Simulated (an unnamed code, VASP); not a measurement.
# Cu2O (Cuprite) in two plane-wave programs, part 2 of 2

Wanted: the spread between two codes on one cell, functional and k mesh. The structure shown comes from an earlier run, which isn't shown and may have moved the atoms alone.

VASP 6.6.1 and the unnamed code.

So far: The structure; the unnamed code: elastic constants, LDA.

### Step 3. VASP: elastic constants, LDA

Level of this step: LDA, no spin polarisation; plane waves and PAW (Cu, O) (VASP).

The same cell, functional (in two slightly different forms), mesh and smearing now go to VASP, with its own data sets.

Lines of VASP's logs that name or quote its potential files are left out.

Input file INCAR:

```
SYSTEM = Cu2O
PREC = Accurate
ENCUT = 600
EDIFF = 1E-08
NELM = 120
ISMEAR = 0
SIGMA = 0.02
LREAL = .FALSE.
ALGO = Normal
GGA = CA
NBANDS = 34
LASPH = .TRUE.
LORBIT = 11
LWAVE = .FALSE.
LCHARG = .FALSE.
ISIF = 3
IBRION = 6
NFREE = 2
POTIM = 0.015
NSW = 1
GGA_COMPAT = .FALSE.
EFERMI = MIDGAP
KPAR = 2
```

Input file POSCAR:

```
Cu2O
1.0
    4.1682714926      0.0000000000      0.0000000000
    0.0000000000      4.1682714926      0.0000000000
    0.0000000000      0.0000000000      4.1682714926
Cu O
4 2
Direct
    0.2500000000      0.2500000000      0.2500000000
    0.2500000000      0.7500000000      0.7500000000
    0.7500000000      0.7500000000      0.2500000000
    0.7500000000      0.2500000000      0.7500000000
    0.0000000000      0.0000000000      0.0000000000
    0.5000000000      0.5000000000      0.5000000000
```

Input file KPOINTS:

```
Automatic mesh
0
Gamma
4 4 4
0 0 0
```

Potentials, in the order of the species: Cu and O (LDA family, release 64).

Launch:

```sh
$ mpirun -np 2 vasp_std
```

Numbers of over 12 decimals in the logs are rounded to 6 here.

Output:

```text
[banner, memory and clock lines left out]
running    2 mpi-ranks, on    1 nodes
 distrk:  each k-point on    1 cores,    2 groups
 distr:  one band on    1 cores,    1 groups

 POSCAR found type information on POSCAR CuO
 POSCAR found :  2 types and       6 ions
 LDA part: xc-table for (Slater(with rela. corr.)+CA(PZ))
 , standard interpolation
 POSCAR, INCAR and KPOINTS ok, starting setup
 FFT: planning ... GRIDC
 FFT: planning ... GRID_SOFT
 FFT: planning ... GRID
 WAVECAR not read
 entering main loop
       N       E                     dE             d eps       ncg     rms          rms(c)
DAV:   1     0.564757556467E+03    0.56476E+03   -0.27967E+04   680   0.301E+03
DAV:   2     0.649053384457E+02   -0.49985E+03   -0.48508E+03   680   0.518E+02
DAV:   3    -0.317228793534E+02   -0.96628E+02   -0.93258E+02   910   0.251E+02
DAV:   4    -0.387694607253E+02   -0.70466E+01   -0.69209E+01  1036   0.725E+01
DAV:   5    -0.388722541238E+02   -0.10279E+00   -0.10234E+00   988   0.104E+01    0.190E+01
DAV:   6    -0.359905949803E+02    0.28817E+01   -0.65341E+01   894   0.160E+02    0.124E+01
DAV:   7    -0.325596576278E+02    0.34309E+01   -0.15883E+01   894   0.991E+01    0.317E+00
DAV:   8    -0.326352341611E+02   -0.75577E-01   -0.18424E+00   952   0.904E+00    0.163E+00
DAV:   9    -0.325913940457E+02    0.43840E-01   -0.88467E-02   952   0.445E+00    0.680E-01
DAV:  10    -0.325843460039E+02    0.70480E-02   -0.43960E-02   934   0.368E+00    0.284E-01
DAV:  11    -0.325828191488E+02    0.15269E-02   -0.87423E-03  1080   0.109E+00    0.738E-02
DAV:  12    -0.325827348768E+02    0.84272E-04   -0.96367E-04   928   0.332E-01    0.285E-02
DAV:  13    -0.325827410684E+02   -0.61915E-05   -0.20298E-04   900   0.191E-01    0.137E-02
DAV:  14    -0.325827379507E+02    0.31176E-05   -0.23168E-05   956   0.107E-01    0.507E-03
DAV:  15    -0.325827376961E+02    0.25457E-06   -0.18532E-06  1036   0.170E-02    0.317E-03
DAV:  16    -0.325827375814E+02    0.11478E-06   -0.41006E-07   876   0.459E-03    0.113E-03
DAV:  17    -0.325827375645E+02    0.16906E-07   -0.67042E-08   792   0.254E-03    0.361E-04
DAV:  18    -0.325827375634E+02    0.10859E-08   -0.22781E-08   494   0.146E-03
   1 F= -.32582738E+02 E0= -.32582738E+02  d E =-.212667-140
[... from here on, the cycles between the ionic steps are left out ...]
   2 F= -.32582842E+02 E0= -.32582842E+02  d E =-.173700-120
   3 F= -.32566183E+02 E0= -.32566183E+02  d E =-.529757-146
  11 F= -.32578291E+02 E0= -.32578291E+02  d E =-.105878-136
  12 F= -.32578291E+02 E0= -.32578291E+02  d E =-.106048-136
  13 F= -.32578291E+02 E0= -.32578291E+02  d E =-.105887-136
  14 F= -.32581461E+02 E0= -.32581461E+02  d E =-.261816-140
  15 F= -.32581461E+02 E0= -.32581461E+02  d E =-.261881-140
  16 F= -.32580436E+02 E0= -.32580436E+02  d E =-.232649-140
 Finite differences progress:
  Degree of freedom:   8/  8
  Displacement:        1/  2
  Total:              15/ 16
 bond charge predicted
       N       E                     dE             d eps       ncg     rms          rms(c)
DAV:   1    -0.325709103357E+02    0.95253E-02   -0.32701E+00  1482   0.900E+00    0.249E-01
DAV:   2    -0.325809038694E+02   -0.99935E-02   -0.10977E-01  2044   0.323E+00    0.131E-01
DAV:   3    -0.325806786660E+02    0.22520E-03   -0.34991E-03  2050   0.228E+00    0.123E-01
DAV:   4    -0.325804575992E+02    0.22107E-03   -0.88256E-04  2038   0.103E+00    0.380E-02
DAV:   5    -0.325804346988E+02    0.22900E-04   -0.26319E-04  2390   0.314E-01    0.149E-02
DAV:   6    -0.325804366036E+02   -0.19048E-05   -0.42875E-05  1950   0.913E-02    0.100E-02
DAV:   7    -0.325804360672E+02    0.53647E-06   -0.25325E-06  1958   0.207E-02    0.619E-03
DAV:   8    -0.325804356815E+02    0.38569E-06   -0.12170E-06  2610   0.306E-02    0.154E-03
DAV:   9    -0.325804356745E+02    0.69740E-08   -0.44057E-07  2288   0.115E-02    0.558E-04
DAV:  10    -0.325804356707E+02    0.38472E-08   -0.57146E-08  1542   0.385E-03
  17 F= -.32580436E+02 E0= -.32580436E+02  d E =-.232966-140
 Finite differences progress:
  Degree of freedom:   8/  8
  Displacement:        2/  2
  Total:              16/ 16
```

From OUTCAR (step 3):

```text
ion  position               nearest neighbor table
   1  0.250  0.250  0.250-   5 1.80   6 1.80
   2  0.250  0.750  0.750-   5 1.80   6 1.80
   3  0.750  0.750  0.250-   5 1.80   6 1.80
   4  0.750  0.250  0.750-   5 1.80   6 1.80
   5  0.000  0.000  0.000-   1 1.80   2 1.80   3 1.80   4 1.80
   6  0.500  0.500  0.500-   1 1.80   2 1.80   3 1.80   4 1.80

  LATTYP: Found a simple cubic cell.
 ALAT       =     4.1682714926

 Subroutine GETGRP returns: Found 48 space group operations
 (whereof 24 operations were pure point group operations)

The static configuration has the point symmetry T_d .
 The point group associated with its full space group is O_h .

 Found     10 irreducible k-points:

   k-points           NKPTS =     10   k-points in BZ     NKDIM =     10   number of bands    NBANDS=     34

   dimension x,y,z NGX =    36 NGY =   36 NGZ =   36
   dimension x,y,z NGXF=    72 NGYF=   72 NGZF=   72

   ENCUT  =  600.0 eV  44.10 Ry    6.64 a.u.   8.33  8.33  8.33*2*pi/ulx,y,z

   NELECT =      56.0000    total number of electrons

 k-points in reciprocal lattice and weights: Automatic mesh
   0.00000000  0.00000000  0.00000000       0.016
   0.25000000  0.00000000  0.00000000       0.094
   0.50000000  0.00000000  0.00000000       0.047
   0.25000000  0.25000000  0.00000000       0.188
   0.50000000  0.25000000  0.00000000       0.188
   0.50000000  0.50000000  0.00000000       0.047
   0.25000000  0.25000000  0.25000000       0.125
   0.50000000  0.25000000  0.25000000       0.188
   0.50000000  0.50000000  0.25000000       0.094
   0.50000000  0.50000000  0.50000000       0.016

 average (electrostatic) potential at core
       1 -66.4520       2 -66.4520       3 -66.4665       4 -66.4665       5 -72.6388
       6 -72.6385

 E-fermi :   5.5760

 k-point     1 :       0.0000    0.0000    0.0000
  band No.  band energies     occupation
    ...
     24       3.4802      2.00000
     25       3.4830      2.00000
     26       5.2195      2.00000
     27       5.2197      2.00000
     28       5.2204      2.00000
     29       5.9316      0.00000
     30       6.2198      0.00000
     31       6.2206      0.00000
     32      13.4934      0.00000
     33      13.5174      0.00000
    ...

 k-point     2 :       0.2500    0.0000    0.0000
  band No.  band energies     occupation
    ...
     24       3.5040      2.00000
     25       3.5120      2.00000
     26       3.6701      2.00000
     27       5.0499      2.00000
     28       5.0530      2.00000
     29       6.4680      0.00000
     30       7.2165      0.00000
     31       7.8452      0.00000
     32      12.2994      0.00000
     33      12.8893      0.00000
    ...

 k-point     3 :       0.5000    0.0000    0.0000
  band No.  band energies     occupation
    ...
     24       3.3597      2.00000
     25       3.9029      2.00000
     26       3.9309      2.00000
     27       4.7614      2.00000
     28       4.7750      2.00000
     29       7.6426      0.00000
     30       7.6815      0.00000
     31       9.4176      0.00000
     32       9.4202      0.00000
     33      12.8884      0.00000
    ...

  Total        0.5435129      0.5525319      0.5525319     -0.0000000     -0.2904405      0.0000000
  in kB       12.0240962     12.2236240     12.2236240     -0.0000000     -6.4253939      0.0000000
  external PRESSURE =      12.1571147 kB  Pullay stress =       0.0000000 kB

  energy-cutoff  :      600.00
  volume of cell :       72.42
      direct lattice vectors                 reciprocal lattice vectors
     4.168271493  0.000000000  0.000000000     0.239907598  0.000000000  0.000000000
[...]
--------------------------------------------------------------------------------

 Eigenvectors and eigenvalues of the dynamical matrix
 ----------------------------------------------------

   1 f  =   20.869697 THz   131.128171 2PiTHz  696.138144 cm-1    86.310091 meV
             X         Y         Z           dx          dy          dz
      1.042068  1.042068  1.042068     0.035462    0.062028    0.045494
      1.042068  3.126204  3.126204    -0.195873    0.202376    0.185841
      3.126204  3.126204  1.042068     0.035462    0.062028   -0.045494
      3.126204  1.042068  3.126204    -0.195873    0.202376   -0.185841
      0.000000  0.000000  0.000000     0.319309   -0.526316    0.000000
      2.084136  2.084136  2.084136     0.319309   -0.526316    0.000000

   2 f  =   20.869697 THz   131.128171 2PiTHz  696.138144 cm-1    86.310091 meV
             X         Y         Z           dx          dy          dz
      1.042068  1.042068  1.042068    -0.202376   -0.195873   -0.185841
      1.042068  3.126204  3.126204    -0.062028    0.035462    0.045494
      3.126204  3.126204  1.042068    -0.202376   -0.195873    0.185841
      3.126204  1.042068  3.126204    -0.062028    0.035462   -0.045494
      0.000000  0.000000  0.000000     0.526316    0.319309   -0.000000
      2.084136  2.084136  2.084136     0.526316    0.319309   -0.000000

   3 f  =   20.869697 THz   131.128171 2PiTHz  696.138144 cm-1    86.310091 meV
             X         Y         Z           dx          dy          dz
      1.042068  1.042068  1.042068    -0.135290   -0.135290   -0.154630
      1.042068  3.126204  3.126204     0.135290   -0.135290   -0.154630
      3.126204  3.126204  1.042068     0.135290    0.135290   -0.154630
      3.126204  1.042068  3.126204    -0.135290    0.135290   -0.154630
      0.000000  0.000000  0.000000     0.000000    0.000000    0.615602
      2.084136  2.084136  2.084136     0.000000    0.000000    0.615602

   4 f  =   17.089942 THz   107.379271 2PiTHz  570.059097 cm-1    70.678288 meV
             X         Y         Z           dx          dy          dz
      1.042068  1.042068  1.042068     0.000000   -0.000000    0.000000
      1.042068  3.126204  3.126204     0.000000   -0.000000   -0.000000
      3.126204  3.126204  1.042068    -0.000000    0.000000   -0.000000
      3.126204  1.042068  3.126204     0.000000    0.000000    0.000000
      0.000000  0.000000  0.000000     0.195916   -0.679371    0.008470
      2.084136  2.084136  2.084136    -0.195916    0.679371   -0.008470

   5 f  =   17.089942 THz   107.379271 2PiTHz  570.059097 cm-1    70.678288 meV
             X         Y         Z           dx          dy          dz
      1.042068  1.042068  1.042068    -0.000000   -0.000000   -0.000000
      1.042068  3.126204  3.126204    -0.000000    0.000000    0.000000
      3.126204  3.126204  1.042068    -0.000000   -0.000000    0.000000
      3.126204  1.042068  3.126204    -0.000000    0.000000    0.000000
      0.000000  0.000000  0.000000     0.076746    0.013369   -0.702802
      2.084136  2.084136  2.084136    -0.076746   -0.013369    0.702802

   6 f  =   17.089942 THz   107.379271 2PiTHz  570.059097 cm-1    70.678288 meV
             X         Y         Z           dx          dy          dz
      1.042068  1.042068  1.042068    -0.000000   -0.000000   -0.000000
      1.042068  3.126204  3.126204    -0.000000    0.000000    0.000000
      3.126204  3.126204  1.042068     0.000000    0.000000    0.000000
      3.126204  1.042068  3.126204     0.000000   -0.000000    0.000000
      0.000000  0.000000  0.000000    -0.675075   -0.195643   -0.077440
      2.084136  2.084136  2.084136     0.675075    0.195643    0.077440

   7 f  =   11.544076 THz    72.533572 2PiTHz  385.068943 cm-1    47.742443 meV
             X         Y         Z           dx          dy          dz
      1.042068  1.042068  1.042068     0.288675    0.288675    0.288675
      1.042068  3.126204  3.126204     0.288675   -0.288675   -0.288675
      3.126204  3.126204  1.042068    -0.288675   -0.288675    0.288675
      3.126204  1.042068  3.126204    -0.288675    0.288675   -0.288675
      0.000000  0.000000  0.000000    -0.000000   -0.000000   -0.000000
      2.084136  2.084136  2.084136     0.000000    0.000000    0.000000

   8 f  =    4.402613 THz    27.662436 2PiTHz  146.855377 cm-1    18.207738 meV
             X         Y         Z           dx          dy          dz
      1.042068  1.042068  1.042068    -0.040748    0.306924    0.361610
      1.042068  3.126204  3.126204    -0.089079   -0.342277   -0.287591
      3.126204  3.126204  1.042068    -0.019341    0.328331   -0.357329
      3.126204  1.042068  3.126204    -0.110486   -0.320870    0.291872
      0.000000  0.000000  0.000000     0.252737    0.027150   -0.008334
      2.084136  2.084136  2.084136     0.252737    0.027150   -0.008334

   9 f  =    4.402613 THz    27.662436 2PiTHz  146.855377 cm-1    18.207738 meV
             X         Y         Z           dx          dy          dz
      1.042068  1.042068  1.042068    -0.389250    0.031681   -0.273718
      1.042068  3.126204  3.126204     0.376405   -0.032551   -0.337951
      3.126204  3.126204  1.042068    -0.260926    0.160004    0.299381
      3.126204  1.042068  3.126204     0.248081    0.095772    0.363613
      0.000000  0.000000  0.000000     0.025006   -0.248116   -0.049957
      2.084136  2.084136  2.084136     0.025006   -0.248116   -0.049957

  10 f  =    4.402613 THz    27.662436 2PiTHz  146.855377 cm-1    18.207738 meV
             X         Y         Z           dx          dy          dz
      1.042068  1.042068  1.042068    -0.253935   -0.349933    0.109430
      1.042068  3.126204  3.126204     0.260851   -0.315350    0.144013
      3.126204  3.126204  1.042068     0.386267    0.290269    0.018597
      3.126204  1.042068  3.126204    -0.379351    0.324852   -0.015986
      0.000000  0.000000  0.000000    -0.013463    0.048825   -0.249233
      2.084136  2.084136  2.084136    -0.013463    0.048825   -0.249233

  11 f  =    2.496414 THz    15.685434 2PiTHz   83.271420 cm-1    10.324336 meV
             X         Y         Z           dx          dy          dz
      1.042068  1.042068  1.042068     0.292597   -0.392855    0.100258
      1.042068  3.126204  3.126204     0.292597    0.392855   -0.100258
      3.126204  3.126204  1.042068    -0.292597    0.392855    0.100258
      3.126204  1.042068  3.126204    -0.292597   -0.392855   -0.100258
      0.000000  0.000000  0.000000    -0.000000   -0.000000   -0.000000
      2.084136  2.084136  2.084136    -0.000000   -0.000000   -0.000000

  12 f  =    2.496414 THz    15.685434 2PiTHz   83.271420 cm-1    10.324336 meV
             X         Y         Z           dx          dy          dz
      1.042068  1.042068  1.042068     0.284699    0.111047   -0.395746
      1.042068  3.126204  3.126204     0.284699   -0.111047    0.395746
      3.126204  3.126204  1.042068    -0.284699   -0.111047   -0.395746
      3.126204  1.042068  3.126204    -0.284699    0.111047    0.395746
      0.000000  0.000000  0.000000    -0.000000    0.000000   -0.000000
      2.084136  2.084136  2.084136    -0.000000    0.000000   -0.000000

  13 f  =    1.820928 THz    11.441228 2PiTHz   60.739621 cm-1     7.530750 meV
             X         Y         Z           dx          dy          dz
      1.042068  1.042068  1.042068    -0.263144    0.067341    0.195804
      1.042068  3.126204  3.126204     0.263144    0.494796   -0.231651
      3.126204  3.126204  1.042068     0.298992   -0.494796   -0.195804
      3.126204  1.042068  3.126204    -0.298992   -0.067341    0.231651
      0.000000  0.000000  0.000000     0.000000   -0.000000   -0.000000
      2.084136  2.084136  2.084136     0.000000   -0.000000   -0.000000
    [... 43 further lines ...]
      0.000000  0.000000  0.000000    -0.172064   -0.008797    0.163303
      2.084136  2.084136  2.084136    -0.172064   -0.008797    0.163303

 ELASTIC MODULI CONTR FROM IONIC RELAXATION (kBar)
 Direction    XX          YY          ZZ          XY          YZ          ZX
 --------------------------------------------------------------------------------
 XX          -0.0000      0.0000      0.0000      0.0000      0.0000      0.0000
 YY           0.0000     -0.0000      0.0000      0.0000      0.0000      0.0000
 ZZ           0.0000      0.0000     -0.0000      0.0000      0.0000      0.0000
 XY           0.0000      0.0000      0.0000   -867.1021     -0.0000     -0.0000
 YZ           0.0000      0.0000      0.0000     -0.0000   -867.1021      0.0000
 ZX           0.0000      0.0000      0.0000     -0.0000      0.0000   -867.1021
 --------------------------------------------------------------------------------

 TOTAL ELASTIC MODULI (kBar)
 Direction    XX          YY          ZZ          XY          YZ          ZX
 --------------------------------------------------------------------------------
 XX        1600.0178   1455.2301   1455.2301      0.0000     -0.0000      0.0000
 YY        1455.2301   1600.0178   1455.2301      0.0000      0.0000      0.0000
 ZZ        1455.2301   1455.2301   1600.0178     -0.0000      0.0000      0.0000
 XY           0.0000      0.0000     -0.0000      6.8886     -0.0000     -0.0000
 YZ          -0.0000      0.0000      0.0000     -0.0000      6.8886      0.0000
 ZX           0.0000      0.0000      0.0000     -0.0000      0.0000      6.8886
 --------------------------------------------------------------------------------

 total charge
# of ion       s       p       d       tot
------------------------------------------
    1        0.455   0.375   9.238  10.068
    2        0.455   0.375   9.238  10.068
    3        0.455   0.375   9.238  10.068
    4        0.455   0.375   9.238  10.068
    5        1.528   3.508   0.000   5.036
    6        1.528   3.508   0.000   5.036
--------------------------------------------------
tot          4.878   8.517  36.951  50.346

[... 3 further parts left out ...]
```

This run has no spin polarisation, so a moment on Cu, if there is one, isn't seen. The last energy, forces, stress and levels in OUTCAR belong to the last displaced cell, not to the cell of POSCAR.

Levels, forces or a CONTCAR printed for this step are those of its last displaced cell, not of the structure at rest.

### Step 4. Differences

Known differences besides the potentials themselves: the two LDA forms differ slightly; the data sets hold 88 valence electrons in the unnamed code (on its default PAW (the set named soft_2) files) and 56 in VASP; the cutoff is 420 eV in the unnamed code and 600 eV in VASP; VASP's log shows a relativistic correction to its local exchange, the unnamed code's none; VASP takes each elastic constant from one size of strain, the unnamed code from those that its log lists. Total energies have different zeros and are not compared.

Compared:

| quantity | unnamed code | VASP | difference |
| --- | --- | --- | --- |
| C11 (GPa) | 158.8 | 160.0 | -0.75 % |
| C22 (GPa) | 158.8 | 160.0 | -0.75 % |
| C33 (GPa) | 158.8 | 160.0 | -0.75 % |
| C12 (GPa) | 141.8 | 145.5 | -2.54 % |
| C13 (GPa) | 141.8 | 145.5 | -2.54 % |
| C23 (GPa) | 141.8 | 145.5 | -2.54 % |
| C44 (GPa) | 2.8 | 0.7 | +303.79 % |
| C55 (GPa) | 2.8 | 0.7 | +303.79 % |
| C66 (GPa) | 2.8 | 0.7 | +303.79 % |

### Step 5. What came out

```
difference in C44 (elastic constants, LDA) : 304 %
```

What this shows: The difference in C44 is 304 % (elastic constants, LDA), beyond the 5 % picked in this series as the mark of a large difference. The data sets hold unlike numbers of valence electrons (88 in the unnamed code and 56 in VASP), so part of the differences may come from the potentials. How closely two codes agree says nothing of how well the functional describes the real material.

[Lines on the potential files, build, host, timing and source positions are cut from VASP's logs without a mark.]

[Logs are printed without paths, hosts, clocks, repeated set-up lines and the standing remarks that a program may print on its own settings, such as how far it seeks lower states.]

[Hosts, paths, dates, database ids (printed as entryN), source tags and the programs' standing remarks are cut or masked in the printed files.]

[VASP runs that did not converge can be left out without a line of their own.]
